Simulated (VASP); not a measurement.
# Settings for Be: band structure

Be, Im-3m (no. 229), 1 atom in the cell. PBE; PAW potentials Be (PBE set). VASP 6.6.1.

Wanted: band energies at the path's corners within 0.02 eV.

What the run is for: bands; Accuracy asked: standard; Route: KPOINTS_OPT.

Band energies at the path's corners: counted from the Fermi level of the mesh, whose own shifts they hold.

POSCAR:
```
Be
1.0
   -1.2531209513      1.2531209513      1.2531209513
    1.2531209513     -1.2531209513      1.2531209513
    1.2531209513      1.2531209513     -1.2531209513
Be
1
Direct
    0.0000000000      0.0000000000      0.0000000000
```

The series start from Plane-wave cutoff (eV): 290; Smearing width (eV): 0.1; k-point mesh: 17 × 17 × 17; Electronic threshold (eV): 1e-6; Precision mode (PREC): Accurate; Aspherical gradient terms in the spheres (LASPH): yes. Each series keeps the choices made before it, and each single choice may use up half of a tolerance.

## Plane-wave cutoff (eV)

| Plane-wave cutoff (eV) | Band energies at the path's corners, largest deviation (eV) | Time (s) |
|---|---|---|
| 200 | 0.063 | 2.9 |
| 250 | 0.019 | 3.8 |
| 290 | 0.004 | 3.8 |
| 320 | 0.005 | 5.3 |
| 400 | 0.001 | 5.4 |
| 500 (reference) | 0.000 | 6.5 |

Chosen: 290, the loosest value from which every tighter one stays within half of the tolerance.

## Smearing width (eV)

| Smearing width (eV) | Band energies at the path's corners, largest deviation (eV) | Time (s) |
|---|---|---|
| 0.4 | 0.006 | 3.9 |
| 0.3 | 0.017 | 3.9 |
| 0.2 | 0.015 | 3.8 |
| 0.15 | 0.009 | 3.8 |
| 0.1 | 0.001 | 3.8 |
| 0.05 (reference) | 0.000 | 3.8 |

Chosen: 0.15.

These runs use the 17 × 17 × 17 mesh.

## k-point mesh

| k-point mesh | Band energies at the path's corners, largest deviation (eV) | Time (s) |
|---|---|---|
| 6 × 6 × 6 | 0.317 | 1.4 |
| 8 × 8 × 8 | 0.070 | 1.6 |
| 11 × 11 × 11 | 0.266 | 2.1 |
| 13 × 13 × 13 | 0.062 | 2.5 |
| 17 × 17 × 17 | 0.001 | 3.8 |
| 20 × 20 × 20 | 0.077 | 5.1 |
| 24 × 24 × 24 | 0.041 | 7.6 |
| 29 × 29 × 29 (reference) | 0.000 | 12 |

Chosen: 29 × 29 × 29; the next looser run is off by more than half of the tolerance, so convergence isn't shown beyond this value.

## Electronic threshold (eV)

| Electronic threshold (eV) | Band energies at the path's corners, largest deviation (eV) | Time (s) |
|---|---|---|
| 0.001 | 0.001 | 9.8 |
| 0.0001 | 0.001 | 9.6 |
| 1e-5 | 0.000 | 11 |
| 1e-6 | 0.000 | 12 |
| 1e-7 (reference) | 0.000 | 13 |

Chosen: 0.001.

## Precision mode (PREC)

| Precision mode (PREC) | Band energies at the path's corners, largest deviation (eV) | Time (s) |
|---|---|---|
| SingleN | 0.000 | 7.9 |
| Normal | 0.000 | 7.8 |
| Accurate (reference) | 0.000 | 9.8 |

Chosen: SingleN.

## Aspherical gradient terms in the spheres (LASPH)

| Aspherical gradient terms in the spheres (LASPH) | Band energies at the path's corners, largest deviation (eV) | Time (s) |
|---|---|---|
| yes | 0.000 | 7.9 |
| no | 0.000 | 7.7 |

Chosen: yes; no other choice that stays within half of the tolerance saves 30 % of the time.

## All choices together

| Input | Band energies at the path's corners, largest deviation (eV) | Time (s) |
|---|---|---|
| the program's defaults (naive) | 0.115 | 1.0 |
| chosen settings | 0.018 | 7.9 |
| reference settings throughout | 0.000 | 23 |

The chosen settings stay within the tolerance of the reference run, but the reference itself isn't shown to be converged in: k-point mesh.

## The input

INCAR:
```
ALGO     = Normal         # electronic algorithm
EDIFF    = 0.001          # SCF threshold, eV
ENCUT    = 290            # plane-wave cutoff, eV
GGA      = PE             # functional
GGA_COMPAT= False        
ISMEAR   = 1              # smearing method
LASPH    = True           # aspherical terms in the spheres
LCHARG   = False          # write CHGCAR
LREAL    = False          # projectors in reciprocal space
LWAVE    = False          # write WAVECAR
NBANDS   = 12             # bands
NELM     = 120            # most SCF steps
PREC     = SingleN        # precision mode
SIGMA    = 0.15           # smearing width, eV
```

KPOINTS:
```
Automatic mesh
0
Gamma
  29 29 29
  0 0 0
```

KPOINTS_OPT:
```
path GHNGPH,PN
12
line-mode
reciprocal
 0.0000000000  0.0000000000  0.0000000000  G
 0.5000000000 -0.5000000000  0.5000000000  H

 0.5000000000 -0.5000000000  0.5000000000  H
 0.0000000000  0.0000000000  0.5000000000  N

 0.0000000000  0.0000000000  0.5000000000  N
 0.0000000000  0.0000000000  0.0000000000  G

 0.0000000000  0.0000000000  0.0000000000  G
 0.2500000000  0.2500000000  0.2500000000  P

 0.2500000000  0.2500000000  0.2500000000  P
 0.5000000000 -0.5000000000  0.5000000000  H

 0.2500000000  0.2500000000  0.2500000000  P
 0.0000000000  0.0000000000  0.5000000000  N
```

Commands:
```
cat potpaw_PBE.64/Be/POTCAR > POTCAR
mpirun -np 1 vasp_std > vasp.out
```

The chosen input took VASP 6.6.1 7.9 s on 1 core (AMD EPYC 9R45 (Zen 5)), a shared host.

## An input that fails: fixed density asked without a density file (and a path of k points in place of the mesh)

VASP's message: ERROR: charge density could not be read from file CHGCAR for ICHARG>10.

Changes against the starting input:
```
- NELM = 120
+ NELM = 78
+ ICHARG = 11
```
